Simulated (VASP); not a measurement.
# Cu2Sb (P4/nmm) in VASP: single point with r2SCAN

Aim: the single point of Cu2Sb with r2SCAN.

Everything below comes from runs of VASP 6.6.1. Logs are shortened: lines on timing, memory, paths and dates and some standing lists are left out, and cuts for length are marked.

## 1. The cell of the first run

The structure is tetragonal, space group P4/nmm (No. 129). Conventional cell: a = 4.001 Å, b = 4.001 Å, c = 6.055 Å, α = 90.00°, β = 90.00°, γ = 90.00°. Cu (site symmetry -4m2) has 8 Cu at 2.57 to 2.83 Å and 4 Sb at 2.69 Å within 3.4 Å. Within 3.5 Å of Cu (site symmetry 4mm) lie 4 Cu at 2.57 Å and 6 Sb at 2.64 to 3.41 Å. Within 3.5 Å of Sb (site symmetry 4mm) lie 10 Cu at 2.64 to 3.41 Å.

## 2. Single point, r2SCAN

File POSCAR:

```
Cu2Sb
1.0
    4.0009110240      0.0000000000      0.0000000000
    0.0000000000      4.0009110240      0.0000000000
    0.0000000000      0.0000000000      6.0552731151
Cu Sb
4 2
Direct
    0.0000000000      0.0000000000      0.0000000000
    0.5000000000      0.5000000000      0.0000000000
    0.5000000000      0.0000000000      0.2655239277
    0.0000000000      0.5000000000      0.7344760723
    0.5000000000      0.0000000000      0.7020995918
    0.0000000000      0.5000000000      0.2979004082
```

File INCAR.step1:

```
SYSTEM = Cu2Sb
PREC = Accurate
ENCUT = 520
ISMEAR = 0
SIGMA = 0.1
LREAL = .FALSE.
LASPH = .TRUE.
NELM = 80
NBANDS = 36
GGA = PE
ALGO = Normal
EDIFF = 1E-4
LWAVE = .TRUE.
LCHARG = .FALSE.
```

File INCAR.step2:

```
SYSTEM = Cu2Sb
PREC = Accurate
ENCUT = 520
EDIFF = 1E-6
ISMEAR = 0
SIGMA = 0.1
LREAL = .FALSE.
LASPH = .TRUE.
NELM = 80
ALGO = Normal
ISIF = 2
LWAVE = .FALSE.
LCHARG = .TRUE.
METAGGA = R2SCAN
LMIXTAU = .TRUE.
LELF = .TRUE.
LVHAR = .TRUE.
NBANDS = 36
ISTART = 1
```

File KPOINTS:

```
regular mesh
0
G
  10 10 6
  0 0 0
```

Potentials or basis: VASP PAW PBE potentials, release 64 (Cu, Sb).

The run is started by

```
> cat potpaw_PBE.64/Cu/POTCAR potpaw_PBE.64/Sb/POTCAR > POTCAR
> cp INCAR.step1 INCAR
> mpirun -np 1 vasp_std > vasp.out
> cp INCAR.step2 INCAR
> mpirun -np 1 vasp_std > vasp.out
```

OUTCAR:

```text
SYSTEM = Cu2Sb
   PREC = Accurate
   ENCUT = 520
   EDIFF = 1E-6
   ISMEAR = 0
   LREAL = .FALSE.
   LASPH = .TRUE.
   NELM = 80
   ISIF = 2
   METAGGA = R2SCAN
   ISTART = 1

 ion  position               nearest neighbor table
   1  0.000  0.000  0.000-   3 2.57   4 2.57   4 2.57   3 2.57   5 2.69   6 2.69   6 2.69   5 2.69

   2  0.500  0.500  0.000-   3 2.57   4 2.57   3 2.57   4 2.57   5 2.69   5 2.69   6 2.69   6 2.69

   3  0.500  0.000  0.266-   1 2.57   2 2.57   2 2.57   1 2.57   5 2.64   6 2.84   6 2.84   6 2.84
                             6 2.84
   4  0.000  0.500  0.734-   1 2.57   2 2.57   1 2.57   2 2.57   6 2.64   5 2.84   5 2.84   5 2.84
                             5 2.84
   5  0.500  0.000  0.702-   3 2.64   2 2.69   1 2.69   2 2.69   1 2.69   4 2.84   4 2.84   4 2.84
                             4 2.84   6 3.74   6 3.74   6 3.74   6 3.74
   6  0.000  0.500  0.298-   4 2.64   2 2.69   1 2.69   1 2.69   2 2.69   3 2.84   3 2.84   3 2.84
                             3 2.84   5 3.74   5 3.74   5 3.74   5 3.74

  LATTYP: Found a simple tetragonal cell.
 ALAT       =     4.0009110240
 C/A-ratio  =     1.5134735761

  Lattice vectors:

 A1 = (   4.0009110240,   0.0000000000,   0.0000000000)
 A2 = (   0.0000000000,   4.0009110240,   0.0000000000)
 A3 = (   0.0000000000,   0.0000000000,   6.0552731151)

Analysis of symmetry for initial positions (statically):
=====================================================================
 Subroutine PRICEL returns:
 Original cell was already a primitive cell.

 Routine SETGRP: Setting up the symmetry group for a
 simple tetragonal supercell.

 Subroutine GETGRP returns: Found 16 space group operations
 (whereof  8 operations were pure point group operations)
 out of a pool of 16 trial point group operations.

The static configuration has the point symmetry D_2d.
 The point group associated with its full space group is D_4h.

Analysis of symmetry for dynamics (positions and initial velocities):
=====================================================================
 Subroutine PRICEL returns:
 Original cell was already a primitive cell.

 Routine SETGRP: Setting up the symmetry group for a
 simple tetragonal supercell.

 Subroutine GETGRP returns: Found 16 space group operations
 (whereof  8 operations were pure point group operations)
 out of a pool of 16 trial point group operations.

The dynamic configuration has the point symmetry D_2d.
 The point group associated with its full space group is D_4h.

 Subroutine INISYM returns: Found 16 space group operations
 (whereof  8 operations are pure point group operations),
[... 109 lines left out ...]
   NFREE  =      0    steps in history (QN), initial steepest desc. (CG)
   ISIF   =      2    stress and relaxation
   ISYM   =      2    0-nonsym 1-usesym 2-fastsym
   POTIM  = 0.5000    time-step for ionic-motion
   TEBEG  =    0.0;   TEEND  =   0.0 temperature during run
   PSTRESS=    0.0 pullay stress
   NELECT =      54.0000    total number of electrons
   NUPDOWN=      -1.0000    fix difference up-down
   EMIN   =  10.00;   EMAX   =-10.00  energy-range for DOS
   EFERMI =   0.00;   METHOD = LEGACY
   ISMEAR =     0;   SIGMA  =   0.10  broadening in eV -4-tet -1-fermi 0-gaus
   EFERMI_NEDOS =   21; number of points for ismear=-14 and -15
   IALGO  =     38    algorithm
   IMIX   =      4    mixing-type and parameters
     AMIX     =   0.40;   BMIX     =  1.00
     AMIX_MAG =   1.60;   BMIX_MAG =  1.00
  volume/ion in A,a.u.               =      16.15       109.02
  Fermi-wavevector in a.u.,A,eV,Ry     =   1.347066  2.545586 24.688956  1.814587
  Thomas-Fermi vector in A             =   2.474847
   LORBIT       =      0    0 simple, 1 ext, 2 COOP (PROOUT), +10 PAW based schemes
   METAGGA = R2SCAN    functional components
   LHFCALC =     F    Hartree Fock is set to
   AEXX    =    0.0000 exact exchange contribution
   IVDW    =     0    specifies the selected vdW correction
   LEPSILON=     F    determine dielectric tensor
   LRPA    =     F    only Hartree local field effects (RPA)
 non-spin polarized calculation
 Gauss-broadening in eV      SIGMA  =   0.10
  energy-cutoff  :      520.00
  volume of cell :       96.93
 maximum number of plane-waves:      2645
 NGX is ok and might be reduce to    30
   NGX = 15   NGY = 15   NGZ = 23

 number of electron      54.0000065 magnetization

 Free energy of the ion-electron system (eV)
  ---------------------------------------------------
  ext. energy  EPLUGINS =         0.00000000
  ---------------------------------------------------
  free energy    TOTEN  =       -94.57338475 eV

  energy without entropy =      -94.56537377  energy(sigma->0) =      -94.56937926

 E-fermi :   8.6494     XC(G=0): -12.3523

 val. band max:        8.6308052991   @ k =   0.5000   0.5000   0.0000
 cond. band min:       8.6561124186   @ k =   0.3000   0.2000   0.1667
 fundamental gap:      0.0253071195
 Fermi energy:         8.6494053924

 k-point     1 :       0.0000    0.0000    0.0000
  band No.  band energies     occupation
      1      -4.1876      2.00000
      2      -1.6693      2.00000
      3       1.7446      2.00000
      4       3.7669      2.00000
      5       3.9953      2.00000
      6       3.9953      2.00000
[... 925 lines left out ...]
     35      15.2903      0.00000
     36      15.3174      0.00000

 [... further k-points ...]

------------------------ aborting loop because EDIFF is reached ----------------------------------------

  FORCE on cell =-STRESS in cart. coord.  units (eV):
  Direction    XX          YY          ZZ          XY          YZ          ZX
  --------------------------------------------------------------------------------------
  -------------------------------------------------------------------------------------
  Total        0.1302141      0.1302141      0.1167271      0.0000000      0.0000000      0.0000000
  in kB        2.1523704      2.1523704      1.9294372      0.0000000      0.0000000      0.0000000
  external PRESSURE =       2.0780593 kB  Pullay stress =       0.0000000 kB

 VOLUME and BASIS-vectors are now :
 -----------------------------------------------------------------------------
  energy-cutoff  :      520.00
  volume of cell :       96.93
      direct lattice vectors                 reciprocal lattice vectors
     4.000911024  0.000000000  0.000000000     0.249943074  0.000000000  0.000000000
     0.000000000  4.000911024  0.000000000     0.000000000  0.249943074  0.000000000
     0.000000000  0.000000000  6.055273115     0.000000000  0.000000000  0.165145317

 POSITION                                       TOTAL-FORCE (eV/Angst)
 -----------------------------------------------------------------------------------
      0.00000      0.00000      0.00000         0.000000     -0.000000      0.000000
      2.00046      2.00046      0.00000         0.000000      0.000000      0.000000
      2.00046      0.00000      1.60782         0.000000     -0.000000      0.016380
      0.00000      2.00046      4.44745         0.000000      0.000000     -0.016380
      2.00046      0.00000      4.25140         0.000000      0.000000     -0.019562
      0.00000      2.00046      1.80387         0.000000     -0.000000      0.019562
 -----------------------------------------------------------------------------------
    total drift:                                0.000000      0.000000      0.000000

  FREE ENERGIE OF THE ION-ELECTRON SYSTEM (eV)
  ---------------------------------------------------
  free  energy   TOTEN  =       -94.5733847464 eV

  energy  without entropy=      -94.5653737729  energy(sigma->0) =      -94.56937926
```

It took 9.8 min on 1 thread of Intel Xeon Platinum 8488C (Sapphire Rapids), shared host; peak memory 0.37 GiB.

What came out:

```
Free energy            : -94.5734 eV
Pressure               : 0.2 GPa
Largest force          : 0.020 eV/Å
Band gap on the k mesh : zero (bands 27 and 28 overlap by 3.89 eV)
```

Forces on the atoms (eV/Å):
```
Cu   0.000  0.000  0.000
Cu   0.000  0.000  0.000
Cu   0.000  0.000  0.016
Cu   0.000  0.000 -0.016
Sb   0.000  0.000 -0.020
Sb   0.000  0.000  0.020
```

Caveat: the PAW data sets were made with another functional, which shifts forces and pressure a little; spin-orbit coupling is left out, which moves the levels of the heavy elements.

The gap in the log of VASP goes by the Fermi energy; the results here count the filled bands.